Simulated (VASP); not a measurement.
# NaNiO2: magnetic orders, part 2 of 3

Is NaNiO2 a ferromagnet or an antiferromagnet at this level? The start is a cell from a database of measured crystal structures.

VASP 6.6.1, plane waves and PAW; the level of theory is named at each step.

So far, largest spin moment in the PAW sphere (μB): step 2 (magnetic order, 4 atoms, start order ferro) 1.17.

### Step 3. Magnetic order, 8 atoms, start order antiferro q=(0,1/2,0)

This step: PBEsol, DFT+U (Ni d 6 eV), spin-polarised, from moments of both signs; plane waves and PAW (Na_pv, Ni, O) (VASP 6.6.1).

System of this step: NaNiO2. Symmetry: C2/m, No. 12, monoclinic system. The conventional cell has a = 5.330 Å, b = 2.860 Å, c = 5.590 Å, α = 90.00°, β = 110.50°, γ = 90.00°. Nearest to Na lie 6 O at 2.29 to 2.34 Å. Nearest to Ni lie 6 O at 1.95 to 2.17 Å. Nearest to O lie 3 Ni at 1.95 to 2.17 Å and 3 Na at 2.29 to 2.34 Å. Farther neighbours and most contacts between anions are not listed.

The input, INCAR:

```
SYSTEM = NaNiO2
PREC = Accurate
ENCUT = 480
EDIFF = 1E-06
NELM = 150
ISMEAR = -1
SIGMA = 0.05
LREAL = .FALSE.
ALGO = Normal
GGA = PS
NBANDS = 38
ISPIN = 2
MAGMOM = 0 0 2 -2 0 0 0 0
LDAU = .TRUE.
LDAUTYPE = 2
LDAUL = -1 2 -1
LDAUU = 0 6 0
LDAUJ = 0 0 0
LDAUPRINT = 1
LASPH = .TRUE.
LMAXMIX = 4
LORBIT = 11
LWAVE = .FALSE.
LCHARG = .TRUE.
KPAR = 4
AMIX = 0.2
BMIX = 1E-04
AMIX_MAG = 0.8
BMIX_MAG = 1E-04
```

The input, POSCAR:

```
NaNiO2
1.0
    2.6650000000     -1.4300000000      0.0000000000
    5.3300000000      2.8600000000      0.0000000000
   -1.9576592612      0.0000000000      5.2359975379
Na Ni O
2 2 4
Direct
    0.5000000000      0.2500000000      0.5000000000
    0.5000000000      0.7500000000      0.5000000000
    0.0000000000      0.0000000000      0.0000000000
    0.0000000000      0.5000000000      0.0000000000
    0.2780000000      0.1390000000      0.7950000000
    0.2780000000      0.6390000000      0.7950000000
    0.7220000000      0.3610000000      0.2050000000
    0.7220000000      0.8610000000      0.2050000000
```

The input, KPOINTS:

```
Automatic mesh
0
Gamma
12 6 6
0 0 0
```

Potentials, in the order of the species: Na_pv, Ni and O (PBE family, release 64).

Launch:

```
$ mpirun -np 4 vasp_std
```

The log of the run:

```text
[banner, memory and clock lines left out]
running    4 mpi-ranks, on    1 nodes
 distrk:  each k-point on    1 cores,    4 groups
 distr:  one band on    1 cores,    1 groups

 POSCAR found type information on POSCAR NaNiO
 POSCAR found :  3 types and       8 ions
 [... a notice as in an earlier step ...]

 LDA part: xc-table for (Slater+PW92), standard interpolation
|                                                                             |
|           W    W    AA    RRRRR   N    N  II  N    N   GGGG   !!!           |
|           W    W   A  A   R    R  NN   N  II  NN   N  G    G  !!!           |
|           W    W  A    A  R    R  N N  N  II  N N  N  G       !!!           |
|           W WW W  AAAAAA  RRRRR   N  N N  II  N  N N  G  GGG   !            |
|           WW  WW  A    A  R   R   N   NN  II  N   NN  G    G                |
|           W    W  A    A  R    R  N    N  II  N    N   GGGG   !!!           |
|                                                                             |
|     Your reciprocal lattice and k-lattice belong to different lattice       |
|     classes:                                                                |
|                                                                             |
|        The reciprocal lattice is triclinic,                                 |
|        whereas your k-lattice is base-centered monoclinic.                  |
|                                                                             |
|     Results are often still useful ...                                      |
|                                                                             |

 POSCAR, INCAR and KPOINTS ok, starting setup
 FFT: planning ... GRIDC
 FFT: planning ... GRID_SOFT
 FFT: planning ... GRID
 WAVECAR not read
 entering main loop
       N       E                     dE             d eps       ncg     rms          rms(c)
DAV:   1     0.671198979506E+03    0.67120E+03   -0.27114E+04 33764   0.193E+03
DAV:   2     0.556142219476E+02   -0.61558E+03   -0.58194E+03 35014   0.506E+02
DAV:   3    -0.441866716153E+02   -0.99801E+02   -0.97173E+02 37590   0.205E+02
DAV:   4    -0.492630018882E+02   -0.50763E+01   -0.50387E+01 38378   0.481E+01
DAV:   5    -0.493787755620E+02   -0.11577E+00   -0.11570E+00 37896   0.744E+00    0.371E+01
DAV:   6    -0.367061332611E+02    0.12673E+02   -0.33676E+01 49280   0.940E+01    0.278E+01
DAV:   7    -0.384024948468E+02   -0.16964E+01   -0.79547E+00 42138   0.255E+01    0.175E+01
DAV:   8    -0.390143608149E+02   -0.61187E+00   -0.11297E+00 43358   0.206E+01    0.110E+01
DAV:   9    -0.395960193727E+02   -0.58166E+00   -0.98256E-01 48926   0.193E+01    0.615E+00
DAV:  10    -0.398046408235E+02   -0.20862E+00   -0.37732E-01 41296   0.798E+00    0.401E+00
DAV:  11    -0.399040180976E+02   -0.99377E-01   -0.13998E-01 48474   0.875E+00    0.164E+00
DAV:  12    -0.399214003339E+02   -0.17382E-01   -0.10483E-01 42558   0.287E+00    0.115E+00
DAV:  13    -0.399231599761E+02   -0.17596E-02   -0.15325E-02 47566   0.188E+00    0.512E-01
DAV:  14    -0.399261946951E+02   -0.30347E-02   -0.45700E-03 48406   0.127E+00    0.178E-01
DAV:  15    -0.399265034502E+02   -0.30876E-03   -0.20921E-03 45012   0.501E-01    0.132E-01
DAV:  16    -0.399266743344E+02   -0.17088E-03   -0.84112E-04 46720   0.304E-01    0.581E-02
DAV:  17    -0.399267393721E+02   -0.65038E-04   -0.10479E-04 49072   0.115E-01    0.417E-02
DAV:  18    -0.399268133500E+02   -0.73978E-04   -0.12183E-04 54086   0.138E-01    0.222E-02
DAV:  19    -0.399268398813E+02   -0.26531E-04   -0.37311E-05 47708   0.642E-02    0.175E-02
DAV:  20    -0.399268622911E+02   -0.22410E-04   -0.27987E-05 46968   0.600E-02    0.142E-02
DAV:  21    -0.399268892931E+02   -0.27002E-04   -0.77657E-05 46590   0.105E-01    0.118E-02
DAV:  22    -0.399268985081E+02   -0.92150E-05   -0.27488E-05 45078   0.547E-02    0.650E-03
DAV:  23    -0.399269017438E+02   -0.32357E-05   -0.56801E-06 33182   0.261E-02    0.532E-03
DAV:  24    -0.399269049675E+02   -0.32237E-05   -0.11584E-05 33066   0.412E-02    0.379E-03
DAV:  25    -0.399269061696E+02   -0.12020E-05   -0.45178E-06 31232   0.189E-02    0.329E-03
DAV:  26    -0.399269067254E+02   -0.55585E-06   -0.23039E-06 19190   0.189E-02
   1 F= -.39926907E+02 E0= -.39926418E+02  d E =-.978102E-03  mag=     0.0000
```

Run time: 14 min. Hardware: 4 MPI ranks of Intel Xeon Platinum 8488C (Sapphire Rapids), shared host; peak memory 3.4 GiB; 48 min of CPU time.

From OUTCAR (step 3):

```text
  LATTYP: Found a triclinic cell.
 ALAT       =     5.0503786987
 B/A-ratio  =     1.6230217225
 C/A-ratio  =     1.3569906912
 COS(alpha) =     0.0078843935
 COS(beta)  =     0.6141448890
 COS(gamma) =     0.7421612625

 Subroutine GETGRP returns: Found  2 space group operations
 (whereof  2 operations were pure point group operations)

The static configuration has the point symmetry S_2 .

 Found    220 irreducible k-points:

   k-points           NKPTS =    220   k-points in BZ     NKDIM =    220   number of bands    NBANDS=     38

   dimension x,y,z NGX =    24 NGY =   48 NGZ =   40
   dimension x,y,z NGXF=    48 NGYF=   96 NGZF=   80

   ENCUT  =  480.0 eV  35.28 Ry    5.94 a.u.   5.40 10.81  9.99*2*pi/ulx,y,z

   NELECT =      58.0000    total number of electrons

atom =   3  type =  2  l = 2

 onsite density matrix

spin component  1

  0.8936 -0.1365  0.0033 -0.0019 -0.0011
 -0.1365  0.7816  0.0051 -0.0035 -0.0013
  0.0033  0.0051  0.9861  0.0049  0.0009
 -0.0019 -0.0035  0.0049  1.0126 -0.0226
 -0.0011 -0.0013  0.0009 -0.0226  1.0100

spin component  2

  0.7906 -0.2766 -0.0043  0.0039  0.0000
 -0.2766  0.5867 -0.0069  0.0010  0.0046
 -0.0043 -0.0069  0.9820 -0.0330  0.0327
  0.0039  0.0010 -0.0330  0.5190  0.3736
  0.0000  0.0046  0.0327  0.3736  0.6908

 occupancies and eigenvectors

  o =  0.2187  v =  0.0000  0.0000  0.0000  0.0000  0.0000  0.0025 -0.0049 -0.0605 -0.7807  0.6220      0.0000  0.0000  0.0000  0.0000  0.0000  0.0000  0.0000  0.0000  0.0000  0.0000
  o =  0.3938  v =  0.0000  0.0000  0.0000  0.0000  0.0000 -0.5718 -0.8202 -0.0136  0.0079  0.0044      0.0000  0.0000  0.0000  0.0000  0.0000  0.0000  0.0000  0.0000  0.0000  0.0000
  o =  0.6899  v =  0.5568  0.8303 -0.0208  0.0130  0.0061  0.0000  0.0000  0.0000  0.0000  0.0000      0.0000  0.0000  0.0000  0.0000  0.0000  0.0000  0.0000  0.0000  0.0000  0.0000
  o =  0.9813  v =  0.0000  0.0000  0.0000  0.0000  0.0000 -0.1599  0.0922  0.7970 -0.3955 -0.4176      0.0000  0.0000  0.0000  0.0000  0.0000  0.0000  0.0000  0.0000  0.0000  0.0000
  o =  0.9832  v =  0.0952 -0.0340  0.8069 -0.4321 -0.3900  0.0000  0.0000  0.0000  0.0000  0.0000      0.0000  0.0000  0.0000  0.0000  0.0000  0.0000  0.0000  0.0000  0.0000  0.0000
  o =  0.9835  v =  0.0000  0.0000  0.0000  0.0000  0.0000  0.8044 -0.5644  0.1630 -0.0589 -0.0658      0.0000  0.0000  0.0000  0.0000  0.0000  0.0000  0.0000  0.0000  0.0000  0.0000
  o =  0.9851  v =  0.8251 -0.5563 -0.0812  0.0357  0.0424  0.0000  0.0000  0.0000  0.0000  0.0000      0.0000  0.0000  0.0000  0.0000  0.0000  0.0000  0.0000  0.0000  0.0000  0.0000
  o =  0.9916  v = -0.0026  0.0000 -0.5816 -0.5283 -0.6186  0.0000  0.0000  0.0000  0.0000  0.0000      0.0000  0.0000  0.0000  0.0000  0.0000  0.0000  0.0000  0.0000  0.0000  0.0000
  o =  0.9918  v =  0.0000  0.0000  0.0000  0.0000  0.0000 -0.0196  0.0122  0.5783  0.4802  0.6591      0.0000  0.0000  0.0000  0.0000  0.0000  0.0000  0.0000  0.0000  0.0000  0.0000
  o =  1.0341  v =  0.0042 -0.0077  0.0610  0.7299 -0.6808  0.0000  0.0000  0.0000  0.0000  0.0000      0.0000  0.0000  0.0000  0.0000  0.0000  0.0000  0.0000  0.0000  0.0000  0.0000

atom =   4  type =  2  l = 2

 onsite density matrix

spin component  1

spin component  2

 occupancies and eigenvectors

  o =  0.2187  v =  0.0025 -0.0049 -0.0605 -0.7807  0.6220  0.0000  0.0000  0.0000  0.0000  0.0000      0.0000  0.0000  0.0000  0.0000  0.0000  0.0000  0.0000  0.0000  0.0000  0.0000
  o =  0.3938  v = -0.5718 -0.8202 -0.0136  0.0079  0.0044  0.0000  0.0000  0.0000  0.0000  0.0000      0.0000  0.0000  0.0000  0.0000  0.0000  0.0000  0.0000  0.0000  0.0000  0.0000
  o =  0.6899  v =  0.0000  0.0000  0.0000  0.0000  0.0000  0.5568  0.8303 -0.0208  0.0130  0.0061      0.0000  0.0000  0.0000  0.0000  0.0000  0.0000  0.0000  0.0000  0.0000  0.0000
  o =  0.9813  v = -0.1599  0.0922  0.7970 -0.3955 -0.4176  0.0000  0.0000  0.0000  0.0000  0.0000      0.0000  0.0000  0.0000  0.0000  0.0000  0.0000  0.0000  0.0000  0.0000  0.0000
  o =  0.9832  v =  0.0000  0.0000  0.0000  0.0000  0.0000  0.0952 -0.0340  0.8069 -0.4321 -0.3900      0.0000  0.0000  0.0000  0.0000  0.0000  0.0000  0.0000  0.0000  0.0000  0.0000
  o =  0.9835  v =  0.8044 -0.5644  0.1630 -0.0589 -0.0658  0.0000  0.0000  0.0000  0.0000  0.0000      0.0000  0.0000  0.0000  0.0000  0.0000  0.0000  0.0000  0.0000  0.0000  0.0000
  o =  0.9851  v =  0.0000  0.0000  0.0000  0.0000  0.0000  0.8251 -0.5563 -0.0812  0.0357  0.0424      0.0000  0.0000  0.0000  0.0000  0.0000  0.0000  0.0000  0.0000  0.0000  0.0000
  o =  0.9916  v =  0.0000  0.0000  0.0000  0.0000  0.0000 -0.0026  0.0000 -0.5816 -0.5283 -0.6186      0.0000  0.0000  0.0000  0.0000  0.0000  0.0000  0.0000  0.0000  0.0000  0.0000
  o =  0.9918  v = -0.0196  0.0122  0.5783  0.4802  0.6591  0.0000  0.0000  0.0000  0.0000  0.0000      0.0000  0.0000  0.0000  0.0000  0.0000  0.0000  0.0000  0.0000  0.0000  0.0000
  o =  1.0341  v =  0.0000  0.0000  0.0000  0.0000  0.0000  0.0042 -0.0077  0.0610  0.7299 -0.6808      0.0000  0.0000  0.0000  0.0000  0.0000  0.0000  0.0000  0.0000  0.0000  0.0000

 E-fermi :   3.7744

 spin component 1
 k-point     1 :       0.0000    0.0000    0.0000
  band No.  band energies     occupation
    ...
     25       2.1026      1.00000
     26       2.5578      1.00000
     27       2.7601      1.00000
     28       2.9942      1.00000
     29       3.5437      0.99020
     30       4.5384      0.00000
     31       6.1922      0.00000
     32       6.7273      0.00000
     33       8.3369      0.00000
     34      12.0681      0.00000
    ...

 k-point     2 :       0.0833    0.0000    0.0000
  band No.  band energies     occupation
    ...
     25       2.0120      1.00000
     26       2.4693      1.00000
     27       2.6260      1.00000
     28       2.9983      1.00000
     29       3.4668      0.99788
     30       4.4048      0.00000
     31       6.0873      0.00000
     32       6.7034      0.00000
     33       8.7032      0.00000
     34      12.3679      0.00000
    ...

 k-point     3 :       0.1667    0.0000   -0.0000
  band No.  band energies     occupation
    ...
     25       1.9352      1.00000
     26       2.0512      1.00000
     27       2.5850      1.00000
     28       2.9949      1.00000
     29       3.2717      0.99996
     30       4.1458      0.00059
     31       5.8677      0.00000
     32       6.6895      0.00000
     33       9.5954      0.00000
     34      13.0543      0.00000
    ...

 k-point     4 :       0.2500    0.0000   -0.0000
  band No.  band energies     occupation
    ...
     25       1.7471      1.00000
     26       2.0438      1.00000
     27       2.3423      1.00000
     28       2.7831      1.00000
     29       3.2192      0.99998
     30       4.0562      0.00356
     31       5.7706      0.00000
     32       6.7137      0.00000
     33      10.6923      0.00000
     34      12.8500      0.00000
    ...

  Total       -3.5055402     -5.1537333     -4.0320108      0.0147811     -0.0013513     -1.4686478
  in kB      -70.3676201   -103.4522281    -80.9356002      0.2967055     -0.0271251    -29.4805489
  external PRESSURE =     -84.9184828 kB  Pullay stress =       0.0000000 kB

  energy-cutoff  :      480.00
  volume of cell :       79.82
      direct lattice vectors                 reciprocal lattice vectors
     2.665000000 -1.430000000  0.000000000     0.187617261 -0.349650350  0.070147219
     5.330000000  2.860000000  0.000000000     0.093808630  0.174825175  0.035073610
    -1.957659261  0.000000000  5.235997538     0.000000000  0.000000000  0.190985575

 POSITION                                       TOTAL-FORCE (eV/Angst)
 -----------------------------------------------------------------------------------
      1.68617      0.00000      2.61800        -0.000000      0.000000      0.000000
      4.35117      1.43000      2.61800         0.000000      0.000000      0.000000
      0.00000      0.00000      0.00000         0.000000     -0.000000      0.000000
      2.66500      1.43000      0.00000        -0.000000      0.000000      0.000000
     -0.07460      0.00000      4.16262         0.425675     -0.003132      1.174586
      2.59040      1.43000      4.16262         0.425675     -0.003132      1.174586
      3.44694     -0.00000      1.07338        -0.425675      0.003132     -1.174586
      6.11194      1.43000      1.07338        -0.425675      0.003132     -1.174586
 -----------------------------------------------------------------------------------
    total drift:                                0.000000      0.000000      0.000000

  FREE ENERGIE OF THE ION-ELECTRON SYSTEM (eV)
  ---------------------------------------------------
  free  energy   TOTEN  =       -39.9269067254 eV

  energy  without entropy=      -39.9259286234  energy(sigma->0) =      -39.92641767

 total charge
# of ion       s       p       d       tot
------------------------------------------
    1        0.072   6.014   0.000   6.086
    2        0.072   6.014   0.000   6.086
    3        0.407   0.557   8.223   9.187
    4        0.407   0.557   8.223   9.187
    5        1.562   3.385   0.000   4.947
    6        1.562   3.385   0.000   4.947
    7        1.562   3.385   0.000   4.947
    8        1.562   3.385   0.000   4.947
--------------------------------------------------
tot          7.207  26.683  16.446  50.336

 magnetization (x)
# of ion       s       p       d       tot
------------------------------------------
    1        0.000   0.000   0.000   0.000
    2        0.000   0.000   0.000   0.000
    3        0.009   0.004   1.114   1.127
    4       -0.009  -0.004  -1.114  -1.127
    5        0.004   0.055   0.000   0.059
    6       -0.004  -0.055   0.000  -0.059
    7       -0.004  -0.055   0.000  -0.059
    8        0.004   0.055   0.000   0.059
--------------------------------------------------
tot          0.000   0.000   0.000   0.000

[... 6 further parts left out ...]
```

The magnetic state follows from one typed start and may not be the lowest.

Numbers from this step:

| Quantity | Value |
| --- | --- |
| electronic cycles | 26 |
| electrons | 58 |
| free energy (TOTEN) | -39.93 eV |
| energy at zero smearing | -39.93 eV |
| Fermi energy | 3.774 eV |
| gap on the k-mesh | 0.3410 eV |
| least direct gap on the k-mesh | 0.7309 eV |

Spin moment in the PAW sphere by atom:

```csv
atom,spin moment in the PAW sphere (μB)
Na1,0.00
Na2,0.00
Ni3,1.13
Ni4,-1.13
O5,0.06
O6,-0.06
O7,-0.06
O8,0.06
```

Force by atom:

```csv
atom,x (eV/Å),y (eV/Å),z (eV/Å),size
Na1,0.00,0.00,0.00,0.00
Na2,0.00,0.00,0.00,0.00
Ni3,0.00,0.00,0.00,0.00
Ni4,0.00,0.00,0.00,0.00
O5,0.43,0.00,1.17,1.25
O6,0.43,0.00,1.17,1.25
O7,-0.43,0.00,-1.17,1.25
O8,-0.43,0.00,-1.17,1.25
```

Spin density in the bc plane at fractional x = 0.000, with atoms of Ni within 0.2 Å of it.

Ten even steps from '_' (-1.8 e/Å³) to '@' (1.9 e/Å³), each cell a mean:
```
%%##++========::....========++++%%
++++++======================++++++
++================================
======================++++========
======================++==========
==================================
==================================
==================================
==================================
==================================
==========++======================
==========++======================
++++++========================++++
##**++========--::--==========++##
@@##++========::____--======++++%%
```
Columns run along b (6.0 Å), rows up along c (5.6 Å). Atoms in or near the plane, at fractional coordinates: Ni at (0.00, 0.00), Ni at (0.50, 0.00).

Valence density in the bc plane at fractional x = 0.000, with atoms of Ni within 0.2 Å of it. It is the smooth field of the valence electrons, not physical close to the nuclei.

Ten steps, logarithmic in the rise over the least value, from '_' (0 e/Å³) to '@' (12 e/Å³), each cell a mean:
```
@@**--::::::==%%@@%%++::::::--**@@
**--::--------++**==::::------==**
::::--====--::::::::::======--::--
..::--====--........--====--::....
__::------..______..::----::..____
__....::..__________..::....______
__________________________________
__________________________________
__________....____________......__
______..::::::..________..::::::..
____..::--==--::..____..--====--..
....::--====--::....::::======--..
====----==--::::====------==--::--
%%##==::::::::++##%%**--::::::--**
@@%%++::....==%%@@@@##--....::**@@
```
Columns run along b (6.0 Å), rows up along c (5.6 Å). Atoms in or near the plane, at fractional coordinates: Ni at (0.00, 0.00), Ni at (0.50, 0.00).

The largest moment at the end is 1.13 μB, and the moments of the cell sum to 0.00 μB.

(Part 2 of 3 ends here.)

[Lines on the potential files, build, host, timing and source positions are cut from VASP's logs without a mark.]

[Logs are printed without paths, hosts, clocks, repeated set-up lines and the standing remarks that a program may print on its own settings, such as how far it seeks lower states.]

[Hosts, paths, dates, database ids (printed as entryN), source tags and the programs' standing remarks are cut or masked in the printed files.]

[Runs that stopped without an error message from VASP are left out.]

[In band tables of VASP the shares of atoms and orbitals are scaled to a sum of 1 inside the atoms' spheres.]
